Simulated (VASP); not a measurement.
# CuF2 (I4/mmm) in VASP: further runs, part 2 of 2

VASP 6.6.1.

## (3) Single point, PBEsol+D4

This run uses another cell than the first one, of 28.82 Å³/atom.

File INCAR:

```
  ALGO = Normal
  EDIFF = 1E-6
  ENCUT = 520
  GGA = PS
  ISIF = 2
  ISMEAR = 0
  IVDW = 13
  LASPH = T
  LCHARG = F
  LREAL = F
  LWAVE = F
  NBANDS = 20
  NELM = 100
  PREC = Accurate
  SIGMA = 0.1
```

File KPOINTS:

```
k-points
0
Gamma
  11 11 11
```

File POSCAR:

```
CuF2
1.0
   -1.8909607113      1.8909607113      6.0454512414
    1.8909607113     -1.8909607113      6.0454512414
    1.8909607113      1.8909607113     -6.0454512414
Cu F
1 2
Direct
    0.0000000000      0.0000000000      0.0000000000
    0.5000000000      0.0000000000      0.5000000000
    0.0000000000      0.5000000000      0.5000000000
```

Potentials or basis: VASP PAW PBE potentials, release 64 (Cu, F).

The run is started by

```sh
$ cat potpaw_PBE.64/Cu/POTCAR potpaw_PBE.64/F/POTCAR > POTCAR
$ mpirun -np 1 vasp_std > vasp.out
```

OUTCAR:

```text
EDIFF = 1E-6
   ENCUT = 520
   GGA = PS
   ISIF = 2
   ISMEAR = 0
   IVDW = 13
   LASPH = T
   LREAL = F
   NELM = 100
   PREC = Accurate

 ion  position               nearest neighbor table
   1  0.000  0.000  0.000-   2 1.89   3 1.89   3 1.89   2 1.89
   2  0.500  0.000  0.500-   1 1.89   1 1.89
   3  0.000  0.500  0.500-   1 1.89   1 1.89

  LATTYP: Found a body centered tetragonal cell.
 ALAT       =     3.7819214226
 C/A-ratio  =     3.1970263609

  Lattice vectors:

 A1 = (  -1.8909607113,   1.8909607113,   6.0454512414)
 A2 = (   1.8909607113,  -1.8909607113,   6.0454512414)
 A3 = (   1.8909607113,   1.8909607113,  -6.0454512414)

Analysis of symmetry for initial positions (statically):
=====================================================================
 Subroutine PRICEL returns:
 Original cell was already a primitive cell.

 Routine SETGRP: Setting up the symmetry group for a
 body centered tetragonal supercell.

[... 164 lines left out ...]
  ---------------------------------------------------
  free energy    TOTEN  =       -12.20556455 eV

  energy without entropy =      -12.19788259  energy(sigma->0) =      -12.20172357

 E-fermi :  -3.7088     XC(G=0):  -5.4999

 val. band max:       -3.7304395578   @ k =  -0.2727   0.3636   0.1818
 cond. band min:      -3.6809298107   @ k =  -0.2727   0.1818   0.0000
 fundamental gap:      0.0495097471
 Fermi energy:        -3.7087737619

 k-point     1 :       0.0000    0.0000    0.0000
  band No.  band energies     occupation
      1     -25.7905      2.00000
      2     -25.1311      2.00000
      3      -8.4686      2.00000
      4      -8.4686      2.00000
      5      -7.0594      2.00000
      6      -6.0404      2.00000
[... 541 lines left out ...]
     19       9.2493      0.00000
     20       9.8541      0.00000

 [... further k-points ...]

------------------------ aborting loop because EDIFF is reached ----------------------------------------

  DFT-D4 for vdW energy calculation

  Edisp (eV):   -0.10866

  FORCE on cell =-STRESS in cart. coord.  units (eV):
  Direction    XX          YY          ZZ          XY          YZ          ZX
  --------------------------------------------------------------------------------------
  -------------------------------------------------------------------------------------
  Total      -2.11122    -2.11122    -0.19361     0.00000     0.00000     0.00000
  in kB     -39.11916   -39.11916    -3.58749     0.00000     0.00000     0.00000
  external pressure =      -27.28 kB  Pullay stress =        0.00 kB

 VOLUME and BASIS-vectors are now :
 -----------------------------------------------------------------------------
  energy-cutoff  :      520.00
  volume of cell :       86.47
      direct lattice vectors                 reciprocal lattice vectors
    -1.890960711  1.890960711  6.045451241     0.000000000  0.264415859  0.082706812
     1.890960711 -1.890960711  6.045451241     0.264415859  0.000000000  0.082706812
     1.890960711  1.890960711 -6.045451241     0.264415859  0.264415859  0.000000000

 POSITION                                       TOTAL-FORCE (eV/Angst)
 -----------------------------------------------------------------------------------
      0.00000      0.00000      0.00000        -0.000000      0.000000     -0.000000
      0.00000      1.89096      0.00000         0.000000     -0.000000     -0.000000
      1.89096      0.00000      0.00000         0.000000      0.000000      0.000000
 -----------------------------------------------------------------------------------
    total drift:                                0.000000      0.000000     -0.000000

  FREE ENERGIE OF THE ION-ELECTRON SYSTEM (eV)
  ---------------------------------------------------
  free  energy   TOTEN  =       -12.3142241510 eV

  energy  without entropy=      -12.3065421867  energy(sigma->0) =      -12.31038317
```

OSZICAR:

```text
N       E                     dE             d eps       ncg     rms          rms(c)
DAV:   1     0.240030932380E+03    0.24003E+03   -0.11590E+04  5056   0.124E+03
DAV:   2     0.152802360199E+02   -0.22475E+03   -0.20521E+03  5580   0.321E+02
DAV:   3    -0.146304936974E+02   -0.29911E+02   -0.29434E+02  6060   0.129E+02
DAV:   4    -0.155709806565E+02   -0.94049E+00   -0.93889E+00  5948   0.247E+01
DAV:   5    -0.155979990626E+02   -0.27018E-01   -0.27015E-01  6184   0.426E+00    0.113E+01
DAV:   6    -0.129679265756E+02    0.26301E+01   -0.24926E+01  6828   0.894E+01    0.676E+00
DAV:   7    -0.122616624160E+02    0.70626E+00   -0.34559E+00  5864   0.785E+01    0.228E+00
DAV:   8    -0.122212748068E+02    0.40388E-01   -0.60271E-01  7676   0.884E+00    0.846E-01
DAV:   9    -0.122035527095E+02    0.17722E-01   -0.52642E-02  7504   0.512E+00    0.259E-01
DAV:  10    -0.122046270947E+02   -0.10744E-02   -0.91011E-03  6468   0.256E+00    0.105E-01
DAV:  11    -0.122057824880E+02   -0.11554E-02   -0.26677E-03  6064   0.462E-01    0.111E-01
DAV:  12    -0.122055502092E+02    0.23228E-03   -0.75156E-04  6292   0.660E-01    0.259E-02
DAV:  13    -0.122056082162E+02   -0.58007E-04   -0.31122E-04  6780   0.311E-01    0.512E-02
DAV:  14    -0.122055623608E+02    0.45855E-04   -0.12629E-04  6544   0.267E-01    0.301E-03
DAV:  15    -0.122055644765E+02   -0.21157E-05   -0.21174E-05  6400   0.337E-02    0.223E-03
DAV:  16    -0.122055645512E+02   -0.74712E-07   -0.18142E-07  4268   0.549E-03
   1 F= -.12314224E+02 E0= -.12310383E+02  d E =-.768196E-02
```

stdout:

```text
POSCAR found type information on POSCAR CuF
 POSCAR found :  2 types and       3 ions
 scaLAPACK will be used
 -----------------------------------------------------------------------------
|                                                                             |
|                                                                             |
|     You enforced a specific xc type in the INCAR file but a different       |
|     I HOPE YOU KNOW WHAT YOU ARE DOING!                                     |
|                                                                             |
 -----------------------------------------------------------------------------

 LDA part: xc-table for (Slater+PW92), standard interpolation
 POSCAR, INCAR and KPOINTS ok, starting setup
 FFT: planning ... GRIDC
 FFT: planning ... GRID_SOFT
 FFT: planning ... GRID
 WAVECAR not read
 entering main loop
```

Run time: 7.4 min. Hardware: 1 thread of Oxide Virtual Turin-like, shared host; peak memory 0.43 GiB.

Results:

```
Free energy                : -12.3142 eV
Pressure                   : -2.7 GPa
Band gap on the k mesh     : zero (an odd number of electrons rules out a gap without spin polarisation)
Dispersion energy per atom : -0.036 eV
```

Caveat: the PAW data sets were made with another functional, which shifts forces and pressure a little; an odd number of electrons without spin polarisation forces a metal; a magnetic or distorted state may lie lower.

## (4) Single point, PBEsol+D4

This run uses another cell than the first one, of 29.65 Å³/atom.

File INCAR:

```
PREC = Accurate
ENCUT = 520
EDIFF = 1E-7
ISMEAR = 0
SIGMA = 0.1
LREAL = F
LASPH = T
NELM = 60
ALGO = Normal
ISIF = 2
LWAVE = F
LCHARG = T
GGA = PS
IVDW = 13
LELF = T
LVHAR = T
NBANDS = 20
```

File KPOINTS:

```
Automatic mesh
0
Gamma
  11 11 11
```

File POSCAR:

```
CuF2
1.0
   -1.9089709449      1.9089709449      6.1030304330
    1.9089709449     -1.9089709449      6.1030304330
    1.9089709449      1.9089709449     -6.1030304330
Cu F
1 2
Direct
    0.0000000000      0.0000000000      0.0000000000
    0.5000000000      0.0000000000      0.5000000000
    0.0000000000      0.5000000000      0.5000000000
```

The run is started by

```sh
$ cat potpaw_PBE.64/Cu/POTCAR potpaw_PBE.64/F/POTCAR > POTCAR
$ mpirun -np 1 vasp_std > vasp.out
```

Run time: 11 min. Hardware: 1 thread of Oxide Virtual Turin-like, shared host; peak memory 0.44 GiB.

It converged, with:

```
Free energy                : -12.2672 eV
Pressure                   : -3.6 GPa
Band gap on the k mesh     : zero (an odd number of electrons rules out a gap without spin polarisation)
Dispersion energy per atom : -0.035 eV
```

Stress tensor (GPa, compression positive):
```
-5.28  0.00  0.00
 0.00 -5.28  0.00
 0.00  0.00 -0.35
```

Levels at points of the mesh, in eV from the Fermi level:
```tsv
k point	band 9	band 10	band 11	band 12	band 13	band 14	band 15	band 16	band 17	band 18
(0.00, 0.00, 0.00)	-1.73	-1.37	-1.34	-1.34	-1.15	3.89	7.82	8.18	12.61	14.55
```

Caveat: the cell stands under tension; the PAW data sets were made with another functional, which shifts forces and pressure a little; an odd number of electrons without spin polarisation forces a metal; a magnetic or distorted state may lie lower.

## (5) Summary

| cell | gap on the mesh (eV) | pressure (GPa) |
| --- | --- | --- |
| a = 6.546 Å, angles 146.8, 146.8, 47.7°, 3 atoms | none | -1.7 |
| a = 6.611 Å, angles 146.8, 146.8, 47.7°, 3 atoms | none | -2.7 |
| a = 6.673 Å, angles 146.8, 146.8, 47.7°, 3 atoms | none | -3.6 |

Alike in all rows: task single point; level PBEsol+D4; potentials or basis VASP PAW PBE potentials, release 64 (Cu, F); no spin polarisation; k mesh 11 × 11 × 11; cutoff (eV) 520; smearing gaussian 0.1 eV.

Caveats: the PAW data sets were made with another functional, which shifts forces and pressure a little; an odd number of electrons without spin polarisation forces a metal; a magnetic or distorted state may lie lower; the cell stands under tension (at least some runs).

Absolute energies hang on the potentials; compare differences alone.

The gap in the log of VASP goes by the Fermi energy; the results here count the filled bands.